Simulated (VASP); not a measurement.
# SrPt5 (P6/mmm) in VASP: relaxation of the atoms with r2SCAN

Aim: the relaxation of the atoms of SrPt5 with r2SCAN.

All numbers are computed with VASP 6.6.1; they aren't measurements. Logs are shortened: lines on timing, memory, paths and dates and some standing lists are left out, and cuts for length are marked.

## Step 1: The cell of the first run

It takes space group P6/mmm (No. 191, hexagonal). The conventional cell has a = 5.557 Å, b = 5.557 Å, c = 4.444 Å, α = 90.00°, β = 90.00°, γ = 120.00°. Within 4.2 Å of Sr (site symmetry 6/mmm) lie 18 Pt at 3.21 to 3.56 Å. Within 3.6 Å of Pt (site symmetry mmm) lie 8 Pt at 2.74 to 2.78 Å and 4 Sr at 3.56 Å. Within 3.6 Å of Pt (site symmetry -6m2) lie 9 Pt at 2.74 to 3.21 Å and 3 Sr at 3.21 Å.

## Step 2: Relaxation of the atoms, r2SCAN

The input, POSCAR:

```
SrPt5
1.0
    5.5573159900      0.0000000000      0.0000000000
   -2.7786580000      4.8127768300      0.0000000000
    0.0000000000      0.0000000000      4.4436863900
Sr Pt
1 5
Direct
    0.0000000000      0.0000000000      0.0000000000
    0.5000000000      0.0000000000      0.5000000000
    0.5000000000      0.5000000000      0.5000000000
    0.0000000000      0.5000000000      0.5000000000
    0.3333333300      0.6666666700      0.0000000000
    0.6666666700      0.3333333300      0.0000000000
```

The input, INCAR.step1:

```
PREC     = Accurate       # precision mode
ENCUT    = 520            # plane-wave cutoff, eV
ISMEAR   = -1             # smearing method
SIGMA    = 0.1            # smearing width, eV
LREAL    = False          # projectors in reciprocal space
LASPH    = True           # aspherical terms in the spheres
NELM     = 100            # most SCF steps
GGA      = PE             # functional
ALGO     = Normal         # electronic algorithm
EDIFF    = 1E-4           # SCF threshold, eV
LWAVE    = True           # write WAVECAR
LCHARG   = False          # write CHGCAR
KPAR     = 4
```

The input, INCAR.step2:

```
PREC     = Accurate       # precision mode
ENCUT    = 520            # plane-wave cutoff, eV
EDIFF    = 1E-6           # SCF threshold, eV
ISMEAR   = -1             # smearing method
SIGMA    = 0.1            # smearing width, eV
LREAL    = False          # projectors in reciprocal space
LASPH    = True           # aspherical terms in the spheres
NELM     = 100            # most SCF steps
ALGO     = Normal         # electronic algorithm
ISIF     = 2              # what is computed and relaxed
LWAVE    = False          # write WAVECAR
LCHARG   = False          # write CHGCAR
METAGGA  = R2SCAN         # meta-GGA
LMIXTAU  = True         
IBRION   = 2              # ionic algorithm
NSW      = 50             # ionic steps
EDIFFG   = -0.01          # ionic threshold
ISTART   = 1            
KPAR     = 4
```

The input, KPOINTS:

```
Automatic mesh
0
Gamma
  7 7 8
```

Potentials or basis: VASP PAW PBE potentials, release 64 (Sr_sv, Pt).

The run is started by

```sh
cat potpaw_PBE.64/Sr_sv/POTCAR potpaw_PBE.64/Pt/POTCAR > POTCAR
cp INCAR.step1 INCAR
mpirun -np 4 vasp_std > vasp.out
cp INCAR.step2 INCAR
mpirun -np 4 vasp_std > vasp.out
```

OUTCAR:

```text
PREC = Accurate
   ENCUT = 520
   EDIFF = 1E-6
   ISMEAR = -1
   LREAL = False
   LASPH = True
   NELM = 100
   ISIF = 2
   METAGGA = R2SCAN
   IBRION = 2
   NSW = 50
   EDIFFG = -0.01
   ISTART = 1

 ion  position               nearest neighbor table
   1  0.000  0.000  0.000-   5 3.21   6 3.21   6 3.21   5 3.21   6 3.21   5 3.21   2 3.56   2 3.56
                             2 3.56   2 3.56   3 3.56   3 3.56   3 3.56   3 3.56   4 3.56   4 3.56
   2  0.500  0.000  0.500-   5 2.74   6 2.74   5 2.74   6 2.74   4 2.78   4 2.78   3 2.78   3 2.78
                             1 3.56   1 3.56   1 3.56   1 3.56
   3  0.500  0.500  0.500-   5 2.74   6 2.74   5 2.74   6 2.74   4 2.78   4 2.78   2 2.78   2 2.78
                             1 3.56   1 3.56   1 3.56   1 3.56
   4  0.000  0.500  0.500-   5 2.74   6 2.74   5 2.74   6 2.74   3 2.78   3 2.78   2 2.78   2 2.78
                             1 3.56   1 3.56   1 3.56   1 3.56
   5  0.333  0.667  0.000-   4 2.74   4 2.74   2 2.74   2 2.74   3 2.74   3 2.74   6 3.21   1 3.21
                             6 3.21   1 3.21   1 3.21   6 3.21
   6  0.667  0.333  0.000-   4 2.74   4 2.74   2 2.74   2 2.74   3 2.74   3 2.74   5 3.21   1 3.21
                             5 3.21   1 3.21   1 3.21   5 3.21

  LATTYP: Found a hexagonal cell.
 ALAT       =     5.5573159900
 C/A-ratio  =     0.7996101712

  Lattice vectors:

 A1 = (   5.5573159900,   0.0000000000,   0.0000000000)
 A2 = (  -2.7786580000,   4.8127768300,   0.0000000000)
 A3 = (   0.0000000000,   0.0000000000,   4.4436863900)

Analysis of symmetry for initial positions (statically):
=====================================================================
 Subroutine PRICEL returns:
 Original cell was already a primitive cell.

 Routine SETGRP: Setting up the symmetry group for a
 hexagonal supercell.

 Subroutine GETGRP returns: Found 24 space group operations
 (whereof 24 operations were pure point group operations)
 out of a pool of 24 trial point group operations.

The static configuration has the point symmetry D_6h.

Analysis of symmetry for dynamics (positions and initial velocities):
=====================================================================
 Subroutine PRICEL returns:
 Original cell was already a primitive cell.

 Routine SETGRP: Setting up the symmetry group for a
 hexagonal supercell.

 Subroutine GETGRP returns: Found 24 space group operations
 (whereof 24 operations were pure point group operations)
 out of a pool of 24 trial point group operations.

[... 112 lines left out ...]
   IBRION =      2    ionic relax: 0-MD 1-quasi-New 2-CG
   NFREE  =      1    steps in history (QN), initial steepest desc. (CG)
   ISIF   =      2    stress and relaxation
   ISYM   =      2    0-nonsym 1-usesym 2-fastsym
   POTIM  = 0.5000    time-step for ionic-motion
   TEBEG  =    0.0;   TEEND  =   0.0 temperature during run
   PSTRESS=    0.0 pullay stress
   NELECT =      60.0000    total number of electrons
   NUPDOWN=      -1.0000    fix difference up-down
   EMIN   =  10.00;   EMAX   =-10.00  energy-range for DOS
   EFERMI =   0.00;   METHOD = LEGACY
   ISMEAR =    -1;   SIGMA  =   0.10  broadening in eV -4-tet -1-fermi 0-gaus
   EFERMI_NEDOS =   21; number of points for ismear=-14 and -15
   IALGO  =     38    algorithm
   IMIX   =      4    mixing-type and parameters
     AMIX     =   0.40;   BMIX     =  1.00
     AMIX_MAG =   1.60;   BMIX_MAG =  1.00
  volume/ion in A,a.u.               =      19.81       133.67
  Fermi-wavevector in a.u.,A,eV,Ry     =   1.303538  2.463330 23.119189  1.699212
  Thomas-Fermi vector in A             =   2.434534
   LORBIT       =      0    0 simple, 1 ext, 2 COOP (PROOUT), +10 PAW based schemes
   METAGGA = R2SCAN    functional components
   LHFCALC =     F    Hartree Fock is set to
   AEXX    =    0.0000 exact exchange contribution
   IVDW    =     0    specifies the selected vdW correction
   LEPSILON=     F    determine dielectric tensor
   LRPA    =     F    only Hartree local field effects (RPA)
 conjugate gradient relaxation of ions
 non-spin polarized calculation
  energy-cutoff  :      520.00
  volume of cell :      118.85
 maximum number of plane-waves:      3232
 NGX is ok and might be reduce to    42
   NGX = 21   NGY = 21   NGZ = 17

 number of electron      60.0000000 magnetization

 Free energy of the ion-electron system (eV)
  ---------------------------------------------------
  ext. energy  EPLUGINS =         0.00000000
  ---------------------------------------------------
  free energy    TOTEN  =      -276.08760533 eV

  energy without entropy =     -275.94265053  energy(sigma->0) =     -276.01512793

 E-fermi :   6.9355     XC(G=0): -12.4521

 val. band max:        6.9226777267   @ k =   0.1429   0.0000   0.5000
 cond. band min:       6.9356052520   @ k =   0.1429   0.0000   0.1250
 fundamental gap:      0.0129275254
 Fermi energy:         6.9354762822

 k-point     1 :       0.0000    0.0000    0.0000
  band No.  band energies     occupation
      1     -28.9039      2.00000
      2     -10.3542      2.00000
      3     -10.3347      2.00000
      4     -10.3347      2.00000
      5      -1.8525      2.00000
      6       0.8056      2.00000
[... 925 lines left out ...]
     35      10.5917      0.00000
     36      11.6313      0.00000

 [... further k-points ...]

------------------------ aborting loop because EDIFF is reached ----------------------------------------

  FORCE on cell =-STRESS in cart. coord.  units (eV):
  Direction    XX          YY          ZZ          XY          YZ          ZX
  --------------------------------------------------------------------------------------
  -------------------------------------------------------------------------------------
  Total       -5.8235595     -5.8235596     -7.2191962      0.0000000      0.0000000      0.0000000
  in kB      -78.5045604    -78.5045606    -97.3184561      0.0000001      0.0000000      0.0000000
  external PRESSURE =     -84.7758591 kB  Pullay stress =       0.0000000 kB

 VOLUME and BASIS-vectors are now :
 -----------------------------------------------------------------------------
  energy-cutoff  :      520.00
  volume of cell :      118.85
      direct lattice vectors                 reciprocal lattice vectors
     5.557315990  0.000000000  0.000000000     0.179942980  0.103890128  0.000000000
    -2.778658000  4.812776830  0.000000000     0.000000000  0.207780256  0.000000000
     0.000000000  0.000000000  4.443686390     0.000000000  0.000000000  0.225038383

 POSITION                                       TOTAL-FORCE (eV/Angst)
 -----------------------------------------------------------------------------------
      0.00000      0.00000      0.00000         0.000000      0.000000      0.000000
      2.77866      0.00000      2.22184         0.000000      0.000000      0.000000
      1.38933      2.40639      2.22184         0.000000      0.000000      0.000000
     -1.38933      2.40639      2.22184         0.000000      0.000000      0.000000
     -0.00000      3.20852      0.00000        -0.000000      0.000000      0.000000
      2.77866      1.60426      0.00000         0.000000     -0.000000     -0.000000
 -----------------------------------------------------------------------------------
    total drift:                                0.000000     -0.000000      0.000000

  FREE ENERGIE OF THE ION-ELECTRON SYSTEM (eV)
  ---------------------------------------------------
  free  energy   TOTEN  =      -276.0876053285 eV

  energy  without entropy=     -275.9426505325  energy(sigma->0) =     -276.01512793

 reached required accuracy - stopping structural energy minimisation
```

OSZICAR.step1:

```text
N       E                     dE             d eps       ncg     rms          rms(c)
DAV:   1     0.372606049484E+03    0.37261E+03   -0.30626E+04  2880   0.160E+03
DAV:   2    -0.189291229629E+02   -0.39154E+03   -0.37673E+03  3260   0.331E+02
DAV:   3    -0.375191414118E+02   -0.18590E+02   -0.17988E+02  4084   0.610E+01
DAV:   4    -0.380394325670E+02   -0.52029E+00   -0.51879E+00  3888   0.931E+00
DAV:   5    -0.380495236400E+02   -0.10091E-01   -0.10089E-01  3752   0.127E+00    0.316E+01
DAV:   6    -0.355477648636E+02    0.25018E+01   -0.11965E+01  3172   0.193E+01    0.129E+01
DAV:   7    -0.355931394965E+02   -0.45375E-01   -0.32571E+00  3196   0.131E+01    0.718E+00
DAV:   8    -0.353507832807E+02    0.24236E+00   -0.11437E+00  3080   0.918E+00    0.387E+00
DAV:   9    -0.353323261047E+02    0.18457E-01   -0.71910E-02  3172   0.178E+00    0.439E-01
DAV:  10    -0.353321263976E+02    0.19971E-03   -0.82238E-03  3740   0.563E-01    0.213E-01
DAV:  11    -0.353322478743E+02   -0.12148E-03   -0.10881E-03  3256   0.257E-01    0.100E-01
DAV:  12    -0.353322569193E+02   -0.90450E-05   -0.28224E-04  2280   0.137E-01
   1 F= -.35332257E+02 E0= -.35255431E+02  d E =-.153651E+00
```

Wall time 1.9 min (4 MPI ranks of Intel Xeon Platinum 8488C (Sapphire Rapids), shared host); peak memory 0.34 GiB.

What came out:

- Free energy: -276.0876 eV
- Pressure after relaxing: -8.5 GPa
- Band gap on the k mesh: zero (bands 30 and 31 overlap by 1.01 eV)

Stress tensor (GPa, compression positive):
```
-7.85  0.00  0.00
 0.00 -7.85  0.00
 0.00  0.00 -9.73
```

Final structure:
```yaml
crystal:
  lattice:
    - [5.55732, 0.00000, 0.00000]
    - [-2.77866, 4.81278, 0.00000]
    - [0.00000, 0.00000, 4.44369]
  atoms:
    - { symbol: Sr, position: [0.00000, 0.00000, 0.00000] }
    - { symbol: Pt, position: [0.50000, 0.00000, 0.50000] }
    - { symbol: Pt, position: [0.50000, 0.50000, 0.50000] }
    - { symbol: Pt, position: [0.00000, 0.50000, 0.50000] }
    - { symbol: Pt, position: [0.33333, 0.66667, 0.00000] }
    - { symbol: Pt, position: [0.66667, 0.33333, 0.00000] }
```

Levels at points of the mesh, in eV from the Fermi level:
```csv
k point,band 26,band 27,band 28,band 29,band 30,band 31,band 32,band 33,band 34,band 35
"(0.00, 0.00, 0.00)",-0.86,-0.86,0.61,0.71,0.71,0.73,1.74,2.94,2.94,3.08
"(0.00, 0.00, 0.50)",-0.55,-0.52,-0.52,0.61,0.61,0.61,0.90,1.59,1.59,2.48
```

Caveat: the PAW data sets were made with another functional, which shifts forces and pressure a little; spin-orbit coupling is left out, which moves the levels of the heavy elements.
